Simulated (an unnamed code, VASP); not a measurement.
# Cross-check of K4NCl4 between VASP and the unnamed code

One calculation is typed for both programs; each brings its own data sets and cutoff. How far apart do they land?

Calculated with the unnamed code; plane waves, with VASP 6.6.1 beside it; single point at RPBE and single point at PBE.

**1. Starting point**

The cell holds 18 atoms: 8 Cl, 8 K and 2 N. Cell: a = 8.927 Å, b = 8.927 Å, c = 24.567 Å, α = 90.0°, β = 90.0°, γ = 120.0°. It derives from KCl. N2 (upright) over a bridge site of the (1 1 1) slab of KCl, cut from the database cell (so at first; earlier steps may have moved the atoms). Vacuum lies along c.

**2. VASP: single point, RPBE**

With cell and atoms fixed, the geometry can't cause a difference; cores, projectors, grids and the points listed under the comparison can.

Lines of VASP's logs that name or quote its potential files are left out.

INCAR

```
SYSTEM = K4NCl4
PREC = Normal
ENCUT = 400
EDIFF = 1E-06
NELM = 120
ISMEAR = 0
SIGMA = 0.05
LREAL = Auto
ALGO = Fast
GGA = RP
NBANDS = 101
LORBIT = 11
LWAVE = .FALSE.
LCHARG = .TRUE.
NCORE = 4
IDIPOL = 3
LDIPOL = .TRUE.
DIPOL = 0.5 0.5 0.473
LVHAR = .TRUE.
LVACPOTAV = .TRUE.
NEDOS = 1500
```

POSCAR

```
K4NCl4
1.0
    8.9267988484      0.0000000000      0.0000000000
   -4.4633994242      7.7308345772      0.0000000000
    0.0000000000      0.0000000000     24.5665255538
Cl K N
8 8 2
Direct
    0.1666666700      0.3333333300      0.3154699300
    0.1666666700      0.8333333300      0.3154699300
    0.6666666700      0.3333333300      0.3154699300
    0.6666666700      0.8333333300      0.3154699300
    0.4979061010      0.4964070064      0.5137063192
    0.5069211426      0.0137934747      0.5040688052
    0.9984780690      0.4963903814      0.5136419566
    0.0052841662      0.0105862681      0.5178648582
    0.3333333300      0.1666666700      0.3896430200
    0.3333333300      0.6666666700      0.3896430200
    0.8333333300      0.1666666700      0.3896430200
    0.8333333300      0.6666666700      0.3896430200
    0.6657091991      0.3313119331      0.5719327819
    0.6583111962      0.8374324031      0.5654817970
    0.1723820934      0.3448744868      0.5764783324
    0.1790844680      0.8373624463      0.5654412504
    0.3821623946      0.7646111342      0.6642975117
    0.4324359496      0.8645008926      0.6988289579
```

KPOINTS

```
Automatic mesh
0
Gamma
2 2 1
0 0 0
```

Potentials, in the order of the species: Cl, K_pv and N (PBE family, release 64).

Run with:

```sh
$ mpirun -np 4 vasp_std
```

Numbers of over 12 decimals in the logs are rounded to 6 here.

The program printed:

```text
[banner, memory and clock lines left out]
running    4 mpi-ranks, on    1 nodes
 distrk:  each k-point on    4 cores,    1 groups
 distr:  one band on    4 cores,    1 groups

 POSCAR found type information on POSCAR ClK N
 POSCAR found :  3 types and      18 ions
|                                                                             |
|               ----> ADVICE to this user running VASP <----                  |
|                                                                             |
|     You enforced a specific xc type in the INCAR file but a different       |
|     [... a line on the potential file left out ...]
|     I HOPE YOU KNOW WHAT YOU ARE DOING!                                     |
|                                                                             |

 LDA part: xc-table for (Slater+PW92), standard interpolation
 POSCAR, INCAR and KPOINTS ok, starting setup
 FFT: planning ... GRIDC
 FFT: planning ... GRID_SOFT
 FFT: planning ... GRID
 WAVECAR not read
 entering main loop
       N       E                     dE             d eps       ncg     rms          rms(c)
DAV:   1     0.796449599160E+03    0.79645E+03   -0.39050E+04   960   0.723E+02
DAV:   2     0.731763341092E+02   -0.72327E+03   -0.69606E+03  1092   0.184E+02
DAV:   3    -0.652911729389E+02   -0.13847E+03   -0.13733E+03  1088   0.660E+01
DAV:   4    -0.697704796288E+02   -0.44793E+01   -0.44727E+01   976   0.148E+01
DAV:   5    -0.698362668698E+02   -0.65787E-01   -0.65777E-01  1088   0.200E+00    0.119E+01
RMM:   6    -0.617809348810E+02    0.80553E+01   -0.83788E+00  1090   0.493E+00    0.808E+00
RMM:   7    -0.660942885615E+02   -0.43134E+01   -0.63512E+00  1106   0.426E+00    0.200E+01
RMM:   8    -0.594975372688E+02    0.65968E+01   -0.82949E-01  1059   0.173E+00    0.605E+00
RMM:   9    -0.603347593015E+02   -0.83722E+00   -0.19970E+00  1118   0.271E+00    0.349E+00
RMM:  10    -0.597749442176E+02    0.55982E+00   -0.21097E-01  1090   0.112E+00    0.305E+00
RMM:  11    -0.594045242746E+02    0.37042E+00   -0.37455E-01  1110   0.103E+00    0.196E+00
RMM:  12    -0.593892131990E+02    0.15311E-01   -0.37643E-02  1104   0.418E-01    0.172E+00
RMM:  13    -0.594491383830E+02   -0.59925E-01   -0.66185E-02  1088   0.566E-01    0.188E+00
RMM:  14    -0.593932690904E+02    0.55869E-01   -0.93935E-03  1081   0.258E-01    0.146E+00
[...]
RMM:  33    -0.593360823863E+02   -0.36832E-04   -0.15758E-05  1004   0.587E-03    0.445E-02
RMM:  34    -0.593362049538E+02   -0.12257E-03   -0.18973E-05   943   0.790E-03    0.472E-02
RMM:  35    -0.593362242533E+02   -0.19299E-04   -0.51767E-06   908   0.316E-03    0.402E-02
RMM:  36    -0.593362456973E+02   -0.21444E-04   -0.28205E-06   902   0.346E-03    0.171E-02
RMM:  37    -0.593362763933E+02   -0.30696E-04   -0.47310E-06   895   0.472E-03    0.998E-03
RMM:  38    -0.593362867841E+02   -0.10391E-04   -0.19629E-06   861   0.319E-03    0.195E-03
RMM:  39    -0.593362900780E+02   -0.32939E-05   -0.10837E-06   825   0.264E-03    0.635E-03
RMM:  40    -0.593362895591E+02    0.51888E-06   -0.28442E-07   757   0.159E-03
|                                                                             |
|           W    W    AA    RRRRR   N    N  II  N    N   GGGG   !!!           |
|           W    W   A  A   R    R  NN   N  II  NN   N  G    G  !!!           |
|           W    W  A    A  R    R  N N  N  II  N N  N  G       !!!           |
|           W WW W  AAAAAA  RRRRR   N  N N  II  N  N N  G  GGG   !            |
|           WW  WW  A    A  R   R   N   NN  II  N   NN  G    G                |
|           W    W  A    A  R    R  N    N  II  N    N   GGGG   !!!           |
|                                                                             |
|     Did not find any points to average over, which means that no vacuum     |
|     field-free region was found. Please increase the size of  your cell     |
|     in the dimension of the dipole correction to obtain accurate            |
|     workfunction values.                                                    |
|                                                                             |

   1 F= -.59336290E+02 E0= -.59316079E+02  d E =-.404216E-01
```

OUTCAR, selected parts (step 2):

```text
ion  position               nearest neighbor table
   1  0.167  0.333  0.315-   9 3.16  11 3.16  10 3.16
   2  0.167  0.833  0.315-  10 3.16  12 3.16   9 3.16
   3  0.667  0.333  0.315-  11 3.16   9 3.16  12 3.16
   4  0.667  0.833  0.315-  12 3.16  10 3.16  11 3.16
   5  0.498  0.496  0.514-  14 2.93  13 2.94  15 2.95   9 3.97  10 4.00  12 4.00
   6  0.507  0.014  0.504-  14 2.95  16 2.95  13 2.97  11 3.78   9 3.78  10 3.89
   7  0.998  0.496  0.514-  16 2.93  13 2.94  15 2.95  11 3.97  10 4.00  12 4.00
   8  0.005  0.011  0.518-  16 2.93  14 2.93  15 2.96  11 4.04   9 4.04
   9  0.333  0.167  0.390-   1 3.16   3 3.16   2 3.16   6 3.78   5 3.97   8 4.04  11 4.46  11 4.46
                            12 4.46  10 4.46  10 4.46  12 4.46  16 5.01  13 5.16  15 5.29
  10  0.333  0.667  0.390-   2 3.16   4 3.16   1 3.16   6 3.89   7 4.00   5 4.00  12 4.46  12 4.46
                             9 4.46   9 4.46  11 4.46  11 4.46  16 5.00  14 5.00  15 5.22
  11  0.833  0.167  0.390-   3 3.16   1 3.16   4 3.16   6 3.78   7 3.97   8 4.04   9 4.46   9 4.46
                            12 4.46  12 4.46  10 4.46  10 4.46  14 5.01  13 5.16  15 5.29
  12  0.833  0.667  0.390-   4 3.16   2 3.16   3 3.16   7 4.00   5 4.00  10 4.46  10 4.46  11 4.46
                            11 4.46   9 4.46   9 4.46  16 5.08  14 5.08  13 5.17
  13  0.666  0.331  0.572-   7 2.94   5 2.94   6 2.97  14 4.38  16 4.38  15 4.47  15 4.47  16 4.55
                            14 4.55  11 5.16   9 5.16  12 5.17
  14  0.658  0.837  0.565-   8 2.93   5 2.93   6 2.95  17 3.28  16 4.28  15 4.38  13 4.38  13 4.55
                            15 4.57  16 4.65  10 5.00  11 5.01  12 5.08
  15  0.172  0.345  0.576-   5 2.95   7 2.95   8 2.96  16 4.38  14 4.38  13 4.47  13 4.47  14 4.57
                            16 4.57  10 5.22  11 5.29   9 5.29
  16  0.179  0.837  0.565-   8 2.93   7 2.93   6 2.95  17 3.28  14 4.28  15 4.38  13 4.38  13 4.55
                            15 4.57  14 4.65  10 5.00   9 5.01  12 5.08
  17  0.382  0.765  0.664-  18 1.15  16 3.28  14 3.28
  18  0.432  0.865  0.699-  17 1.15

  LATTYP: Found a hexagonal cell.
 ALAT       =     8.9267988484
 C/A-ratio  =     2.7519972132

 Subroutine GETGRP returns: Found  1 space group operations
 (whereof  1 operations were pure point group operations)

The static configuration has the point symmetry C_1 .

 Found      4 irreducible k-points:

   k-points           NKPTS =      4   k-points in BZ     NKDIM =      4   number of bands    NBANDS=    101

   dimension x,y,z NGX =    48 NGY =   48 NGZ =  120
   dimension x,y,z NGXF=    96 NGYF=   96 NGZF=  240

   ENCUT  =  400.0 eV  29.40 Ry    5.42 a.u.  14.56 14.56 40.06*2*pi/ulx,y,z

   NELECT =     122.0000    total number of electrons

 k-points in reciprocal lattice and weights: Automatic mesh
   0.00000000  0.00000000  0.00000000       0.250
   0.50000000  0.00000000  0.00000000       0.250
   0.00000000  0.50000000  0.00000000       0.250
   0.50000000  0.50000000  0.00000000       0.250

 dipolmoment           0.000000      0.000000     -2.413134 electrons x Angstroem

 average (electrostatic) potential at core
       1 -96.2591       2 -96.2605       3 -96.2578       4 -96.2605       5 -99.6236
       6 -99.5874       7 -99.6231       8 -99.6453       9 -17.0023      10 -17.0414
      11 -17.0019      12 -17.0818      13 -19.5528      14 -19.4007      15 -19.5306
      16 -19.4002      17 -76.7397      18 -76.7404

 E-fermi :  -3.4727

 k-point     1 :       0.0000    0.0000    0.0000
  band No.  band energies     occupation
    ...
     58      -3.5784      1.99721
     59      -3.5780      1.99710
     60      -3.5776      1.99698
     61      -3.4708      0.95667
     62      -3.4708      0.95638
     63      -3.4009      0.04229
     64      -3.2478      0.00000
     65      -1.7870      0.00000
     66      -1.6953      0.00000
     67      -1.6156      0.00000
    ...

 k-point     2 :       0.5000    0.0000    0.0000
  band No.  band energies     occupation
    ...
     57      -3.7644      2.00000
     58      -3.6994      2.00000
     59      -3.6991      2.00000
     60      -3.5251      1.86153
     61      -3.5247      1.85873
     62      -3.4451      0.43464
     63      -3.3713      0.00414
     64      -3.0855      0.00000
     65      -2.7225      0.00000
     66      -1.9150      0.00000
    ...

 k-point     3 :       0.0000    0.5000    0.0000
  band No.  band energies     occupation
    ...
     57      -3.7623      2.00000
     58      -3.7004      2.00000
     59      -3.6980      2.00000
     60      -3.5257      1.86647
     61      -3.5241      1.85379
     62      -3.3829      0.01106
     63      -3.3541      0.00080
     64      -3.1562      0.00000
     65      -2.7473      0.00000
     66      -1.9823      0.00000
    ...

  Total        6.2196867      6.1084821     -8.1754556     -0.0048440     -0.1091444      0.0002973
  in kB        5.8777786      5.7726871     -7.7260352     -0.0045777     -0.1031446      0.0002810
  external PRESSURE =       1.3081435 kB  Pullay stress =       0.0000000 kB

  energy-cutoff  :      400.00
  volume of cell :     1695.38
      direct lattice vectors                 reciprocal lattice vectors
     8.926798848  0.000000000  0.000000000     0.112022240  0.064676070  0.000000000
    -4.463399424  7.730834577  0.000000000     0.000000000  0.129352140  0.000000000
     0.000000000  0.000000000 24.566525554     0.000000000  0.000000000  0.040705797

 POSITION                                       TOTAL-FORCE (eV/Angst)
 -----------------------------------------------------------------------------------
      0.00000      2.57694      7.75000         0.000018      0.002646      0.879870
     -2.23170      6.44236      7.75000        -0.009998     -0.007768      0.895754
      4.46340      2.57694      7.75000        -0.000108      0.014321      0.869832
      2.23170      6.44236      7.75000         0.009907     -0.007845      0.895737
      2.22904      3.83764     12.61998        -0.005017      0.004967     -0.025966
      4.46362      0.10664     12.38322         0.000264     -0.016928     -0.017504
      6.69762      3.83751     12.61840         0.005305      0.004315     -0.028073
     -0.00008      0.08184     12.72214         0.000038      0.009290      0.012063
      2.23170      1.28847      9.57218         0.018736      0.010552     -0.832393
     -0.00000      5.15389      9.57218        -0.000102      0.000932     -0.862528
      6.69510      1.28847      9.57218        -0.018826      0.010620     -0.832243
      4.46340      5.15389      9.57218         0.000019     -0.020990     -0.871236
      4.46387      2.56132     14.05040        -0.000090     -0.001924     -0.047260
      2.13882      6.47405     13.89192        -0.007206      0.002155      0.012695
     -0.00049      2.66617     14.16207        -0.000201      0.013110     -0.000277
     -2.13883      6.47351     13.89093         0.007267      0.002068      0.012530
     -0.00128      5.91108     16.31948         0.000280     -0.026567     -0.016273
      0.00166      6.68331     17.16780        -0.000287      0.007048     -0.044727
 -----------------------------------------------------------------------------------
    total drift:                                0.000781      0.003084     -0.002946

  FREE ENERGIE OF THE ION-ELECTRON SYSTEM (eV)
  ---------------------------------------------------
  free  energy   TOTEN  =       -59.3362895591 eV

  energy  without entropy=      -59.2958679220  energy(sigma->0) =      -59.31607874

 vacuum level on the upper side and lower side of the slab        -1.338         4.993

 total charge
# of ion       s       p       d       tot
------------------------------------------
    1        1.605   3.489   0.000   5.094
    2        1.605   3.489   0.000   5.094
    3        1.605   3.489   0.000   5.094
    4        1.605   3.489   0.000   5.094
    5        1.596   3.583   0.000   5.178
    6        1.595   3.584   0.000   5.179
    7        1.596   3.583   0.000   5.178
    8        1.596   3.583   0.000   5.178
    9        0.060   6.027   0.056   6.144
   10        0.060   6.027   0.057   6.144
   11        0.060   6.027   0.056   6.144
   12        0.061   6.025   0.057   6.143
   13        0.086   6.078   0.082   6.246
   14        0.081   6.088   0.087   6.255
   15        0.083   6.076   0.081   6.240
   16        0.081   6.088   0.087   6.255
   17        1.363   2.428   0.000   3.791
   18        1.373   2.387   0.000   3.760
--------------------------------------------------
tot         16.111  81.540   0.563  98.214

[... 1 further part left out ...]
```

The run has no spin, yet a partly filled p shell of the light anion may carry a moment.

(Part 1 of 3 ends here.)

[Lines on the potential files, build, host, timing and source positions are cut from VASP's logs without a mark.]

[Logs are printed without paths, hosts, clocks, repeated set-up lines and the standing remarks that a program may print on its own settings, such as how far it seeks lower states.]

[Hosts, paths, dates, database ids (printed as entryN), source tags and the programs' standing remarks are cut or masked in the printed files.]
